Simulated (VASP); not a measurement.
# LiVPO5 (Pnma) in VASP: electric field gradients with LDA+U

Aim: the electric field gradients of LiVPO5 with LDA+U.

All numbers are computed with VASP 6.6.1; they aren't measurements. Logs are shortened: lines on timing, memory, paths and dates and some standing lists are left out, and cuts for length are marked.

## (1) The cell of the first run

Symmetry: Pnma, No. 62, orthorhombic system. The conventional cell has a = 7.554 Å, b = 6.368 Å, c = 7.294 Å, α = 90.00°, β = 90.00°, γ = 90.00°. V (site symmetry m) has 5 O at 1.65 to 2.04 Å within 2.2 Å. Within 2.0 Å of P (site symmetry m) lie 4 O at 1.53 to 1.56 Å. O (site symmetry m) has 1 V at 1.65 Å and 2 Li at 2.14 Å within 2.2 Å. Within 2.1 Å of O (site symmetry m) lie 1 P at 1.56 Å and 1 V at 2.04 Å. Within 2.2 Å of O (site symmetry 1) lie 1 P at 1.55 Å and 1 V at 1.99 Å and 1 Li at 2.11 Å. O (site symmetry m) has 1 P at 1.53 Å and 1 V at 1.90 Å within 2.0 Å. Within 2.8 Å of Li (site symmetry -1) lie 6 O at 2.11 to 2.22 Å.

## (2) Electric field gradients, LDA+U, collinear spin, ferromagnetic start

File INCAR:

```
ALGO = Normal
EDIFF = 1E-8
ENCUT = 520
ISIF = 2
ISMEAR = -1
ISPIN = 2
KPAR = 4
LASPH = True
LCHARG = False
LDAU = True
LDAUJ = 0 0 0 0
LDAUL = 2 -1 -1 -1
LDAUPRINT = 1
LDAUTYPE = 2
LDAUU = 3.25 0 0 0
LEFG = True
LMAXMIX = 4
LORBIT = 11
LREAL = Auto
LWAVE = False
MAGMOM = 1 1 1 1 0 0 0 0 0 0 0 0 0 0 0 0 0 0 0 0 0 0 0 0 0 0 0 0 0 0 0 0
NBANDS = 128
NELM = 150
PREC = Accurate
SIGMA = 0.02
```

File KPOINTS:

```
k-points
0
Gamma
  3 3 3
```

File POSCAR:

```
LiVPO5
1.0
    7.5539790000      0.0000000000      0.0000000000
    0.0000000000      6.3679290000      0.0000000000
    0.0000000000      0.0000000000      7.2944220000
V P O Li
4 4 20 4
Direct
    0.8267424225      0.7500000000      0.7175718086
    0.3267424225      0.7500000000      0.7824281914
    0.1732575775      0.2500000000      0.2824281914
    0.6732575775      0.2500000000      0.2175718086
    0.6273429102      0.7500000000      0.1205709159
    0.1273429102      0.7500000000      0.3794290841
    0.3726570898      0.2500000000      0.8794290841
    0.8726570898      0.2500000000      0.6205709159
    0.6161446575      0.7500000000      0.6560505974
    0.1161446575      0.7500000000      0.8439494026
    0.3838553425      0.2500000000      0.3439494026
    0.8838553425      0.2500000000      0.1560505974
    0.7954152757      0.7500000000      0.9953848098
    0.2954152757      0.7500000000      0.5046151902
    0.2045847243      0.2500000000      0.0046151902
    0.7045847243      0.2500000000      0.4953848098
    0.1305859381      0.5555884160      0.2507619757
    0.6305859381      0.9444115840      0.2492380243
    0.8694140619      0.0555884160      0.7492380243
    0.3694140619      0.4444115840      0.7507619757
    0.8694140619      0.4444115840      0.7492380243
    0.3694140619      0.0555884160      0.7507619757
    0.1305859381      0.9444115840      0.2507619757
    0.6305859381      0.5555884160      0.2492380243
    0.9579622141      0.7500000000      0.4946511557
    0.4579622141      0.7500000000      0.0053488443
    0.0420377859      0.2500000000      0.5053488443
    0.5420377859      0.2500000000      0.9946511557
    0.0000000000      0.0000000000      0.0000000000
    0.5000000000      0.5000000000      0.5000000000
    0.0000000000      0.5000000000      0.0000000000
    0.5000000000      0.0000000000      0.5000000000
```

Potentials or basis: VASP PAW LDA potentials, release 64 (V_sv, P, O, Li_sv).

Run with:

```bash
cat potpaw_LDA.64/V_sv/POTCAR potpaw_LDA.64/P/POTCAR potpaw_LDA.64/O/POTCAR potpaw_LDA.64/Li_sv/POTCAR > POTCAR
mpirun -np 4 vasp_std > vasp.out
```

OUTCAR:

```text
EDIFF = 1E-8
   ENCUT = 520
   ISIF = 2
   ISMEAR = -1
   ISPIN = 2
   LASPH = True
   LORBIT = 11
   LREAL = Auto
   NELM = 150
   PREC = Accurate

 ion  position               nearest neighbor table
   1  0.827  0.750  0.718-   9 1.65  25 1.90  21 1.99  19 1.99  13 2.04  10 2.37
   2  0.327  0.750  0.782-  10 1.65  26 1.90  22 1.99  20 1.99  14 2.04   9 2.37
   3  0.173  0.250  0.282-  11 1.65  27 1.90  23 1.99  17 1.99  15 2.04  12 2.37
   4  0.673  0.250  0.218-  12 1.65  28 1.90  24 1.99  18 1.99  16 2.04  11 2.37
   5  0.627  0.750  0.121-  26 1.53  24 1.55  18 1.55  13 1.56
   6  0.127  0.750  0.379-  25 1.53  23 1.55  17 1.55  14 1.56
   7  0.373  0.250  0.879-  28 1.53  22 1.55  20 1.55  15 1.56
   8  0.873  0.250  0.621-  27 1.53  21 1.55  19 1.55  16 1.56
   9  0.616  0.750  0.656-   1 1.65  30 2.14  32 2.14   2 2.37
  10  0.116  0.750  0.844-   2 1.65  29 2.14  31 2.14   1 2.37
  11  0.384  0.250  0.344-   3 1.65  30 2.14  32 2.14   4 2.37
  12  0.884  0.250  0.156-   4 1.65  29 2.14  31 2.14   3 2.37
  13  0.795  0.750  0.995-   5 1.56   1 2.04  29 2.22  31 2.22
  14  0.295  0.750  0.505-   6 1.56   2 2.04  30 2.22  32 2.22
  15  0.205  0.250  0.005-   7 1.56   3 2.04  29 2.22  31 2.22
  16  0.705  0.250  0.495-   8 1.56   4 2.04  30 2.22  32 2.22
  17  0.131  0.556  0.251-   6 1.55   3 1.99  31 2.11
  18  0.631  0.944  0.249-   5 1.55   4 1.99  32 2.11
  19  0.869  0.056  0.749-   8 1.55   1 1.99  29 2.11
  20  0.369  0.444  0.751-   7 1.55   2 1.99  30 2.11
  21  0.869  0.444  0.749-   8 1.55   1 1.99  31 2.11
  22  0.369  0.056  0.751-   7 1.55   2 1.99  32 2.11
  23  0.131  0.944  0.251-   6 1.55   3 1.99  29 2.11
  24  0.631  0.556  0.249-   5 1.55   4 1.99  30 2.11
  25  0.958  0.750  0.495-   6 1.53   1 1.90
  26  0.458  0.750  0.005-   5 1.53   2 1.90
  27  0.042  0.250  0.505-   8 1.53   3 1.90
  28  0.542  0.250  0.995-   7 1.53   4 1.90
  29  0.000  0.000  0.000-  19 2.11  23 2.11  10 2.14  12 2.14  13 2.22  15 2.22
  30  0.500  0.500  0.500-  20 2.11  24 2.11   9 2.14  11 2.14  14 2.22  16 2.22
  31  0.000  0.500  0.000-  17 2.11  21 2.11  10 2.14  12 2.14  13 2.22  15 2.22
  32  0.500  0.000  0.500-  18 2.11  22 2.11   9 2.14  11 2.14  14 2.22  16 2.22

  LATTYP: Found a simple orthorhombic cell.
 ALAT       =     6.3679290000
 B/A-ratio  =     1.1454936134
 C/A-ratio  =     1.1862536470

  Lattice vectors:

 A1 = (   0.0000000000,   6.3679290000,   0.0000000000)
 A2 = (   0.0000000000,   0.0000000000,   7.2944220000)
 A3 = (   7.5539790000,   0.0000000000,   0.0000000000)

Analysis of symmetry for initial positions (statically):
=====================================================================
 Subroutine PRICEL returns:
 Original cell was already a primitive cell.

 Routine SETGRP: Setting up the symmetry group for a
 simple orthorhombic supercell.

 Subroutine GETGRP returns: Found  8 space group operations
 (whereof  2 operations were pure point group operations)
 out of a pool of  8 trial point group operations.

The static configuration has the point symmetry S_2 .
 The point group associated with its full space group is D_2h.

Analysis of symmetry for dynamics (positions and initial velocities):
=====================================================================
 Subroutine PRICEL returns:
 Original cell was already a primitive cell.

 Routine SETGRP: Setting up the symmetry group for a
 simple orthorhombic supercell.

 Subroutine GETGRP returns: Found  8 space group operations
 (whereof  2 operations were pure point group operations)
 out of a pool of  8 trial point group operations.

The dynamic configuration has the point symmetry S_2 .
 The point group associated with its full space group is D_2h.

Analysis of structural, dynamic, and magnetic symmetry:
=====================================================================
 Subroutine PRICEL returns:
 Original cell was already a primitive cell.

 Routine SETGRP: Setting up the symmetry group for a
 simple orthorhombic supercell.

 Subroutine GETGRP returns: Found  8 space group operations
 (whereof  2 operations were pure point group operations)
 out of a pool of  8 trial point group operations.

The overall configuration has the point symmetry S_2 .
 The point group associated with its full space group is D_2h.

 Subroutine INISYM returns: Found  8 space group operations
 (whereof  2 operations are pure point group operations),
 and found     1 'primitive' translations

----------------------------------------------------------------------------------------

[... 309 lines left out ...]

 Free energy of the ion-electron system (eV)
  ---------------------------------------------------
  ext. energy  EPLUGINS =         0.00000000
  ---------------------------------------------------
  free energy    TOTEN  =      -252.03494034 eV

  energy without entropy =     -252.03494034  energy(sigma->0) =     -252.03494034

 E-fermi :   3.6231     XC(G=0): -10.6905

 val. band max:        3.1131833684   @ k =   0.0000   0.0000   0.0000
 cond. band min:       4.7054716590   @ k =   0.0000   0.0000   0.0000
 fundamental gap:      1.5922882906
 Fermi energy:         3.6231234674

 spin component 1

 k-point     1 :       0.0000    0.0000    0.0000
  band No.  band energies     occupation
      1     -61.8507      1.00000
      2     -61.8507      1.00000
      3     -61.8499      1.00000
      4     -61.8499      1.00000
      5     -39.8900      1.00000
      6     -39.8898      1.00000
[... 925 lines left out ...]
    113       6.2295      0.00000
    114       6.2841      0.00000
 Fermi energy:         3.6231234674

 spin component 2

 k-point     1 :       0.0000    0.0000    0.0000
  band No.  band energies     occupation
      1     -60.8847      1.00000
      2     -60.8847      1.00000
      3     -60.8838      1.00000
      4     -60.8838      1.00000
      5     -39.8902      1.00000
      6     -39.8901      1.00000
[... 925 lines left out ...]
    113       6.7731      0.00000
    114       6.8215      0.00000
 [bands above 114 left out]

------------------------ aborting loop because EDIFF is reached ----------------------------------------

  FORCE on cell =-STRESS in cart. coord.  units (eV):
  Direction    XX          YY          ZZ          XY          YZ          ZX
  --------------------------------------------------------------------------------------
  -------------------------------------------------------------------------------------
  Total      -14.2011058    -20.1345494    -17.3016188      0.0000000      0.0000000      0.0000000
  in kB      -64.8437132    -91.9364282    -79.0009751      0.0000000      0.0000000      0.0000000
  external PRESSURE =     -78.5937055 kB  Pullay stress =       0.0000000 kB

 VOLUME and BASIS-vectors are now :
 -----------------------------------------------------------------------------
  energy-cutoff  :      520.00
  volume of cell :      350.89
      direct lattice vectors                 reciprocal lattice vectors
     7.553979000  0.000000000  0.000000000     0.132380564  0.000000000  0.000000000
     0.000000000  6.367929000  0.000000000     0.000000000  0.157036927  0.000000000
     0.000000000  0.000000000  7.294422000     0.000000000  0.000000000  0.137091054

 POSITION                                       TOTAL-FORCE (eV/Angst)
 -----------------------------------------------------------------------------------
      6.24519      4.77595      5.23427         0.890826      0.000000      0.396854
      2.46821      4.77595      5.70736         0.890826      0.000000     -0.396854
      1.30878      1.59198      2.06015        -0.890826     -0.000000     -0.396854
      5.08577      1.59198      1.58706        -0.890826      0.000000      0.396854
      4.73894      4.77595      0.87950        -0.026820     -0.000000      0.122743
      0.96195      4.77595      2.76772        -0.026820      0.000000     -0.122743
[... 24 lines left out ...]
      0.00000      3.18396      0.00000        -0.000000      0.000000      0.000000
      3.77699      0.00000      3.64721        -0.000000      0.000000      0.000000
 -----------------------------------------------------------------------------------
    total drift:                               -0.000000     -0.000000      0.000000

  FREE ENERGIE OF THE ION-ELECTRON SYSTEM (eV)
  ---------------------------------------------------
  free  energy   TOTEN  =      -252.0349403367 eV

  energy  without entropy=     -252.0349403367  energy(sigma->0) =     -252.03494034

 Electric field gradients (V/A^2)
---------------------------------------------------------------------
 ion       V_xx      V_yy      V_zz      V_xy      V_xz      V_yz
---------------------------------------------------------------------
   1      37.978   -26.534   -11.444    -0.000    29.873    -0.000
   2      37.978   -26.534   -11.444     0.000   -29.873    -0.000
   3      37.978   -26.534   -11.444     0.000    29.873    -0.000
   4      37.978   -26.534   -11.444     0.000   -29.873     0.000
   5       4.507    -4.699     0.193     0.000    -4.871    -0.000
   6       4.507    -4.699     0.193    -0.000     4.871    -0.000
[... 24 lines left out ...]
  31      -0.006     0.167    -0.162    -0.270    -0.213    -0.447
  32      -0.006     0.167    -0.162     0.270     0.213    -0.447
---------------------------------------------------------------------

 Electric field gradients after diagonalization (V/A^2)
 (convention: |V_zz| > |V_xx| > |V_yy|)
----------------------------------------------------------------------
 ion       V_xx      V_yy      V_zz     asymmetry (V_yy - V_xx)/ V_zz
----------------------------------------------------------------------
   1     -26.534   -25.502    52.036       0.020
   2     -26.534   -25.502    52.036       0.020
   3     -26.534   -25.502    52.036       0.020
   4     -26.534   -25.502    52.036       0.020
   5      -4.699    -2.978     7.677       0.224
   6      -4.699    -2.978     7.677       0.224
[... 24 lines left out ...]
  31       0.504     0.142    -0.645       0.561
  32       0.504     0.142    -0.645       0.561
----------------------------------------------------------------------

           NMR quadrupolar parameters

 Cq : quadrupolar parameter    Cq=e*Q*V_zz/h
 eta: asymmetry parameters     (V_yy - V_xx)/ V_zz
 Q  : nuclear electric quadrupole moment in mb (millibarn)
----------------------------------------------------------------------
 ion       Cq(MHz)       eta       Q (mb)
----------------------------------------------------------------------
   1       0.126       0.020       1.000
   2       0.126       0.020       1.000
   3       0.126       0.020       1.000
   4       0.126       0.020       1.000
   5       0.019       0.224       1.000
   6       0.019       0.224       1.000
[... 24 lines left out ...]
  31      -0.002       0.561       1.000
  32      -0.002       0.561       1.000
----------------------------------------------------------------------

 total charge

# of ion       s       p       d       tot
------------------------------------------
    1        2.294   6.320   2.955  11.569
    2        2.294   6.320   2.955  11.569
    3        2.294   6.320   2.955  11.569
    4        2.294   6.320   2.955  11.569
    5        0.906   1.499   0.000   2.406
    6        0.906   1.499   0.000   2.406
[... 24 lines left out ...]
   31        2.009   0.053   0.000   2.062
   32        2.009   0.053   0.000   2.062
--------------------------------------------------
tot         51.913 102.622  11.820 166.355

 magnetization (x)

# of ion       s       p       d       tot
------------------------------------------
    1        0.005   0.004   1.000   1.009
    2        0.005   0.004   1.000   1.009
    3        0.005   0.004   1.000   1.009
    4        0.005   0.004   1.000   1.009
    5        0.002   0.003   0.000   0.005
    6        0.002   0.003   0.000   0.005
[... 24 lines left out ...]
   31        0.000  -0.000   0.000  -0.000
   32        0.000  -0.000   0.000  -0.000
--------------------------------------------------
tot          0.016  -0.210   4.001   3.806
```

It took 4.1 min on 4 MPI ranks of AMD EPYC 9R45 (Zen 5), shared host; peak memory 0.62 GiB.

Results:

- Free energy: -252.0349 eV
- Largest force: 0.975 eV/Å
- Band gap on the k mesh: 1.59 eV
- Net moment: 4.00 μB per cell
- Site moments: V +1.01; P +0.01; O -0.07, +0.00, -0.00, +0.01 (each value once); Li -0.00 μB
- Largest electric field gradient by atom: V +52.0; P +7.7; O +10.0, +96.2, +95.3, +99.7 (each value once); Li -0.6 V/Å²
- Valence electrons inside the program's atomic spheres: V 11.57; P 2.41; O 5.01, 5.12, 5.13, 5.15 (each value once); Li 2.06

Forces on the atoms (eV/Å):
```
V    0.891  0.000  0.397
V    0.891  0.000 -0.397
V   -0.891  0.000 -0.397
V   -0.891  0.000  0.397
P   -0.027  0.000  0.123
P   -0.027  0.000 -0.123
P    0.027  0.000 -0.123
P    0.027  0.000  0.123
O   -0.832  0.000 -0.194
O   -0.832  0.000  0.194
O    0.832  0.000  0.194
O    0.832  0.000 -0.194
O   -0.309  0.000  0.108
O   -0.309  0.000 -0.108
O    0.309  0.000 -0.108
O    0.309  0.000  0.108
O    0.001  0.206  0.267
O    0.001 -0.206 -0.267
O   -0.001  0.206 -0.267
O   -0.001 -0.206  0.267
O   -0.001 -0.206 -0.267
O   -0.001  0.206  0.267
O    0.001 -0.206  0.267
O    0.001  0.206 -0.267
O    0.376  0.000 -0.179
O    0.376  0.000  0.179
O   -0.376  0.000  0.179
O   -0.376  0.000 -0.179
Li   0.000  0.000  0.000
Li   0.000  0.000  0.000
Li   0.000  0.000  0.000
Li   0.000  0.000  0.000
```

Levels at points of the mesh, in eV from the valence-band top:
Spin up:
```tsv
k point	band 102	band 103	band 104	band 105	band 106	band 107
(0.00, 0.00, 0.00)	-0.58	-0.16	0.00	1.59	1.90	1.92
```
Spin down:
| k point | band 96 | band 97 | band 98 | band 99 | band 100 | band 101 | band 102 | band 103 | band 104 | band 105 |
| --- | --- | --- | --- | --- | --- | --- | --- | --- | --- | --- |
| (0.00, 0.00, 0.00) | -1.86 | -1.64 | -1.51 | -1.35 | -1.17 | 2.21 | 2.51 | 2.51 | 2.51 | 2.56 |

Electric field gradients, principal values (V/Å²):
| atom | least | middle | greatest (by size) |
| --- | --- | --- | --- |
| 1 V | -25.502 | -26.534 | 52.036 |
| 2 V | -25.502 | -26.534 | 52.036 |
| 3 V | -25.502 | -26.534 | 52.036 |
| 4 V | -25.502 | -26.534 | 52.036 |
| 5 P | -2.978 | -4.699 | 7.677 |
| 6 P | -2.978 | -4.699 | 7.677 |
| 7 P | -2.978 | -4.699 | 7.677 |
| 8 P | -2.978 | -4.699 | 7.677 |
| 9 O | -4.254 | -5.741 | 9.994 |
| 10 O | -4.254 | -5.741 | 9.994 |
| 11 O | -4.254 | -5.741 | 9.994 |
| 12 O | -4.254 | -5.741 | 9.994 |
| 13 O | -31.584 | -64.634 | 96.218 |
| 14 O | -31.584 | -64.634 | 96.218 |
| 15 O | -31.584 | -64.634 | 96.218 |
| 16 O | -31.584 | -64.634 | 96.218 |
| 17 O | -30.592 | -64.708 | 95.300 |
| 18 O | -30.592 | -64.708 | 95.300 |
| 19 O | -30.592 | -64.708 | 95.300 |
| 20 O | -30.592 | -64.708 | 95.300 |
| 21 O | -30.592 | -64.708 | 95.300 |
| 22 O | -30.592 | -64.708 | 95.300 |
| 23 O | -30.592 | -64.708 | 95.300 |
| 24 O | -30.592 | -64.708 | 95.300 |
| 25 O | -35.150 | -64.552 | 99.702 |
| 26 O | -35.150 | -64.552 | 99.702 |
| 27 O | -35.150 | -64.552 | 99.702 |
| 28 O | -35.150 | -64.552 | 99.702 |
| 29 Li | 0.142 | 0.504 | -0.645 |
| 30 Li | 0.142 | 0.504 | -0.645 |
| 31 Li | 0.142 | 0.504 | -0.645 |
| 32 Li | 0.142 | 0.504 | -0.645 |

Eigenvalues of the final occupation matrices:
```csv
site,spin,trace,eigenvalues
site 1 d,1,2.00,0.21 0.21 0.25 0.39 0.93
site 1 d,2,0.99,0.07 0.17 0.18 0.22 0.36
site 2 d,1,2.00,0.21 0.21 0.25 0.39 0.93
site 2 d,2,0.99,0.07 0.17 0.18 0.22 0.36
site 3 d,1,2.00,0.21 0.21 0.25 0.39 0.93
site 3 d,2,0.99,0.07 0.17 0.18 0.22 0.36
site 4 d,1,2.00,0.21 0.21 0.25 0.39 0.93
site 4 d,2,0.99,0.07 0.17 0.18 0.22 0.36
```

Caveat: the cutoff is under 1.25 times the usual one of these potentials, so pressure, stress and relaxed cells hold a basis-set (Pulay) error; without QUAD_EFG the Cq values of the log hold for a quadrupole moment of 1 mb, not for the nuclei; an odd mesh through Γ misses points on the zone boundary, where band edges can lie.
